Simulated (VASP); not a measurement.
# LuAs (Fm-3m) in VASP: notebook, part 2 of 2

VASP 6.6.1.

## Step 3: Relaxation of cell and atoms, PBEsol

This run uses another cell than the first one, of 22.86 Å³/atom, 1.036 times its volume.

INCAR reads:

```
SYSTEM = LuAs
ALGO     = Normal         ! electronic algorithm
EDIFF    = 1E-7           ! SCF threshold, eV
EDIFFG   = -0.002         ! ionic threshold
ENCUT    = 600            ! plane-wave cutoff, eV
GGA      = PS             ! functional
IBRION   = 2              ! ionic algorithm
ISIF     = 3              ! what is computed and relaxed
ISMEAR   = 0              ! smearing method
LASPH    = .TRUE.         ! aspherical terms in the spheres
LCHARG   = .FALSE.        ! write CHGCAR
LREAL    = .FALSE.        ! projectors in reciprocal space
LWAVE    = .FALSE.        ! write WAVECAR
NELM     = 100            ! most SCF steps
NSW      = 100            ! ionic steps
PREC     = Accurate       ! precision mode
SIGMA    = 0.1            ! smearing width, eV
```

KPOINTS reads:

```
k-points
0
G
  12 12 12
  0 0 0
```

POSCAR reads:

```
LuAs
1.0
    0.0000000000      2.8381907470      2.8381907470
    2.8381907470      0.0000000000      2.8381907470
    2.8381907470      2.8381907470      0.0000000000
Lu As
1 1
Direct
    0.5000000000      0.5000000000      0.5000000000
    0.0000000000      0.0000000000      0.0000000000
```

Potentials or basis: VASP PAW PBE potentials, release 64 (Lu, As).

On the command line:

```
> cat potpaw_PBE.64/Lu/POTCAR potpaw_PBE.64/As/POTCAR > POTCAR
> mpirun -np 1 vasp_std > vasp.out
```

OUTCAR:

```text
SYSTEM = LuAs
   EDIFF = 1E-7
   EDIFFG = -0.002
   ENCUT = 600
   GGA = PS
   IBRION = 2
   ISIF = 3
   ISMEAR = 0
   LASPH = .TRUE.
   LREAL = .FALSE.
   NELM = 100
   NSW = 100
   PREC = Accurate

 ion  position               nearest neighbor table
   1  0.500  0.500  0.500-   2 2.84   2 2.84   2 2.84   2 2.84   2 2.84   2 2.84
   2  0.000  0.000  0.000-   1 2.84   1 2.84   1 2.84   1 2.84   1 2.84   1 2.84

  LATTYP: Found a face centered cubic cell.
 ALAT       =     5.6763814940

  Lattice vectors:

 A1 = (   0.0000000000,   2.8381907470,   2.8381907470)
 A2 = (   2.8381907470,   0.0000000000,   2.8381907470)
 A3 = (   2.8381907470,   2.8381907470,   0.0000000000)

Analysis of symmetry for initial positions (statically):
=====================================================================
 Subroutine PRICEL returns:
 Original cell was already a primitive cell.

 Routine SETGRP: Setting up the symmetry group for a
 face centered cubic supercell.

 Subroutine GETGRP returns: Found 48 space group operations
 (whereof 48 operations were pure point group operations)
 out of a pool of 48 trial point group operations.

The static configuration has the point symmetry O_h .

Analysis of symmetry for dynamics (positions and initial velocities):
=====================================================================
 Subroutine PRICEL returns:
 Original cell was already a primitive cell.

 Routine SETGRP: Setting up the symmetry group for a
 face centered cubic supercell.

 Subroutine GETGRP returns: Found 48 space group operations
 (whereof 48 operations were pure point group operations)
 out of a pool of 48 trial point group operations.

The dynamic configuration has the point symmetry O_h .

 Subroutine INISYM returns: Found 48 space group operations
 (whereof 48 operations are pure point group operations),
[... 133 lines left out ...]
   NGX = 17   NGY = 17   NGZ = 17

--------------------------------------- Ionic step        1  -------------------------------------------

 number of electron      29.9999998 magnetization

 Free energy of the ion-electron system (eV)
  ---------------------------------------------------
  ext. energy  EPLUGINS =         0.00000000
  ---------------------------------------------------
  free energy    TOTEN  =       -12.97334128 eV

  energy without entropy =      -12.97238514  energy(sigma->0) =      -12.97286321

------------------------ aborting loop because EDIFF is reached ----------------------------------------

  FORCE on cell =-STRESS in cart. coord.  units (eV):
  Direction    XX          YY          ZZ          XY          YZ          ZX
  --------------------------------------------------------------------------------------
  -------------------------------------------------------------------------------------
  Total       -0.6962869     -0.6962869     -0.6962869      0.0000000      0.0000000      0.0000000
  in kB      -24.3974278    -24.3974278    -24.3974278      0.0000000      0.0000000      0.0000000
  external PRESSURE =     -24.3974278 kB  Pullay stress =       0.0000000 kB
[... 89 lines left out ...]
  FREE ENERGIE OF THE ION-ELECTRON SYSTEM (eV)
  ---------------------------------------------------
  free  energy   TOTEN  =       -12.9839522603 eV

  energy  without entropy=      -12.9830630651  energy(sigma->0) =      -12.98350766

[... ionic steps 4 to 9 ...]

--------------------------------------- Ionic step       10  -------------------------------------------

 number of electron      29.9999997 magnetization

------------------------ aborting loop because EDIFF is reached ----------------------------------------
[... 67 lines left out ...]
--------------------------------------- Ionic step       12  -------------------------------------------

 number of electron      29.9999997 magnetization

 Free energy of the ion-electron system (eV)
  ---------------------------------------------------
  ext. energy  EPLUGINS =         0.00000000
  ---------------------------------------------------
  free energy    TOTEN  =       -12.98395218 eV

  energy without entropy =      -12.98306297  energy(sigma->0) =      -12.98350758

 E-fermi :   3.7470     XC(G=0): -11.0599

 val. band max:        3.7222105602   @ k =   0.5000   0.4167   0.0000
 cond. band min:       3.8808830793   @ k =   0.4167   0.3333   0.0000
 fundamental gap:      0.1586725191
 Fermi energy:         3.7469773958

 k-point     1 :       0.0000    0.0000    0.0000
  band No.  band energies     occupation
      1     -52.1927      2.00000
      2     -22.8341      2.00000
      3     -22.8341      2.00000
      4     -22.8341      2.00000
      5      -7.9492      2.00000
      6      -0.9930      2.00000
[... 505 lines left out ...]
      6      -1.0894      2.00000
[... 11 lines left out ...]
     18       7.7731      0.00000
     19       9.4198      0.00000

 [... further k-points ...]
[... 5 lines left out ...]
  --------------------------------------------------------------------------------------
  -------------------------------------------------------------------------------------
  Total        0.0035278      0.0035278      0.0035278      0.0000000      0.0000000      0.0000000
  in kB        0.1273862      0.1273862      0.1273862      0.0000000      0.0000000      0.0000000
  external PRESSURE =       0.1273862 kB  Pullay stress =       0.0000000 kB
[... 17 lines left out ...]
  FREE ENERGIE OF THE ION-ELECTRON SYSTEM (eV)
  ---------------------------------------------------
  free  energy   TOTEN  =       -12.9839521813 eV

  energy  without entropy=      -12.9830629741  energy(sigma->0) =      -12.98350758

 reached required accuracy - stopping structural energy minimisation
```

OSZICAR:

```text
N       E                     dE             d eps       ncg     rms          rms(c)
DAV:   1     0.141786707712E+03    0.14179E+03   -0.13788E+04  3417   0.536E+03
DAV:   2     0.920951386492E+00   -0.14087E+03   -0.13602E+03  2826   0.468E+02
DAV:   3    -0.127581409962E+02   -0.13679E+02   -0.13492E+02  4220   0.980E+01
[... 108 lines left out ...]
DAV:   4    -0.129839521540E+02   -0.53990E-07   -0.55926E-08  2017   0.395E-03
  11 F= -.12983952E+02 E0= -.12983508E+02  d E =-.421217E-05
       N       E                     dE             d eps       ncg     rms          rms(c)
DAV:   1    -0.129839523738E+02   -0.27377E-06   -0.16781E-06  3805   0.245E-02    0.266E-03
DAV:   2    -0.129839522066E+02    0.16723E-06   -0.42042E-07  2874   0.180E-02    0.106E-03
DAV:   3    -0.129839521813E+02    0.25248E-07   -0.22125E-07  2537   0.344E-03
  12 F= -.12983952E+02 E0= -.12983508E+02  d E =-.423947E-05
```

CONTCAR:

```text
LuAs
   1.00000000000000
     0.0000000000000000    2.8098657313242184    2.8098657313242184
     2.8098657313242184    0.0000000000000000    2.8098657313242184
     2.8098657313242184    2.8098657313242184    0.0000000000000000
  Lu              As
     1     1
Direct
     0.5000000000000000    0.5000000000000000    0.5000000000000000
     0.0000000000000000    0.0000000000000000    0.0000000000000000

  0.00000000E+00  0.00000000E+00  0.00000000E+00
  0.00000000E+00  0.00000000E+00  0.00000000E+00
```

It took 8.5 min on 1 thread of Intel Xeon Platinum 8259CL at 2.50GHz (Skylake/Cascade Lake), shared host; peak memory 0.25 GiB.

Results:

```
Free energy                            : -12.9840 eV
Relaxed volume                         : 22.18 Å³/atom
Relaxed cell                           : a = 3.974 Å, b = 3.974 Å, c = 3.974 Å, α = 60.00°, β = 60.00°, γ = 60.00°
Space group after relaxing (to 0.05 Å) : Fm-3m (No. 225)
Energy gained by relaxing              : 5.3 meV/atom
Ionic steps                            : 12
Pressure after relaxing                : 0.0 GPa
Band gap on the k mesh                 : none (metal or under the smearing width)
```

Step by step:
| step | energy change (eV) | largest force (eV/Å) | pressure (GPa) | volume (Å³) |
| --- | --- | --- | --- | --- |
| 1 | 0.0000 | 0.0000 | -2.44 | 45.73 |
| 2 | -0.0054 | 0.0000 | 1.87 | 43.46 |
| 3 | -0.0106 | 0.0000 | -0.01 | 44.37 |
| 4 | -0.0106 | 0.0000 | 0.03 | 44.34 |
| 5 | -0.0106 | 0.0000 | 0.04 | 44.37 |
| 6 | -0.0106 | 0.0000 | -0.14 | 44.45 |
| 7 | -0.0106 | 0.0000 | -0.03 | 44.39 |
| 8 | -0.0106 | 0.0000 | -0.03 | 44.38 |
| 9 | -0.0106 | 0.0000 | -0.02 | 44.37 |
| 10 | -0.0106 | 0.0000 | -0.02 | 44.37 |
| 11 | -0.0106 | 0.0000 | -0.02 | 44.37 |
| 12 | -0.0106 | 0.0000 | 0.01 | 44.37 |

Final structure:
```
Lu As
1.0
     0.00000    2.80987    2.80987
     2.80987    0.00000    2.80987
     2.80987    2.80987    0.00000
Lu As
1 1
Direct
  0.50000 0.50000 0.50000
  0.00000 0.00000 0.00000
```

Levels at points of the mesh, in eV from the Fermi level:
| k point | band 11 | band 12 | band 13 | band 14 | band 15 | band 16 | band 17 | band 18 | band 19 |
| --- | --- | --- | --- | --- | --- | --- | --- | --- | --- |
| (0.00, 0.00, 0.00) | -4.65 | -4.65 | 0.73 | 0.73 | 0.73 | 1.49 | 1.49 | 1.49 | 2.45 |
| (0.50, 0.00, 0.00) | -4.66 | -4.65 | -4.64 | -2.16 | -2.16 | 3.81 | 4.27 | 4.27 | 4.32 |
| (0.50, 0.50, 0.00) | -4.67 | -4.66 | -3.32 | -0.81 | -0.81 | -0.63 | 3.01 | 3.67 | 5.21 |

Caveat: the PAW data sets were made with another functional, which shifts forces and pressure a little. Spin-orbit coupling is left out, which matters for the levels of Lu.

## Step 4: Single point, PBEsol

This run uses another cell than the first one, of 22.86 Å³/atom, 1.036 times its volume.

INCAR reads:

```
SYSTEM = LuAs
ALGO = Normal ; EDIFF = 1E-6
ENCUT = 520 ; GGA = PS
ISIF = 2 ; ISMEAR = 0
LASPH = .TRUE. ; LCHARG = .TRUE.
LELF = .TRUE. ; LREAL = .FALSE.
LVHAR = .TRUE. ; LWAVE = .FALSE.
NBANDS = 22 ; NELM = 100
PREC = Accurate ; SIGMA = 0.1
```

KPOINTS reads:

```
k-points
0
G
  6 6 6
  0 0 0
```

POSCAR is that of step 3.

On the command line:

```
> cat potpaw_PBE.64/Lu/POTCAR potpaw_PBE.64/As/POTCAR > POTCAR
> mpirun -np 1 vasp_std > vasp.out
```

Wall time 27 s (1 thread of Intel Xeon Platinum 8259CL at 2.50GHz (Skylake/Cascade Lake), shared host); peak memory 0.18 GiB.

The run converged. Its results:

```
Free energy            : -12.9627 eV
Pressure               : -2.3 GPa
Band gap on the k mesh : none (metal or under the smearing width)
```

Levels at points of the mesh, in eV from the Fermi level:
```tsv
k point	band 11	band 12	band 13	band 14	band 15	band 16	band 17	band 18	band 19	band 20
(0.00, 0.00, 0.00)	-4.52	-4.52	0.90	0.90	0.90	1.72	1.72	1.72	2.63	2.63
(0.50, 0.00, 0.00)	-4.53	-4.51	-4.50	-1.87	-1.87	3.94	4.39	4.39	4.41	7.51
(0.50, 0.50, 0.00)	-4.53	-4.53	-3.06	-0.61	-0.61	-0.33	3.05	3.81	5.28	5.28
```

Caveat: the PAW data sets were made with another functional, which shifts forces and pressure a little. Spin-orbit coupling is left out, which matters for the levels of Lu.

## Step 5: The runs side by side

```csv
task,cell,k mesh,cutoff (eV),gap on the mesh (eV),pressure (GPa)
single point,"Fm-3m, 22.07 Å³/atom",12 × 12 × 12,520,none,0.5
relaxation of cell and atoms,relaxed,12 × 12 × 12,600,none,0.0
single point,"Fm-3m, 22.86 Å³/atom",6 × 6 × 6,520,none,-2.3
```

Alike in all rows: level PBEsol; potentials or basis VASP PAW PBE potentials, release 64 (Lu, As); no spin polarisation; smearing gaussian 0.1 eV.

Caveats: the PAW data sets were made with another functional, which shifts forces and pressure a little.

Total energies depend on the potentials used, so only differences within one code and one set of settings carry meaning.
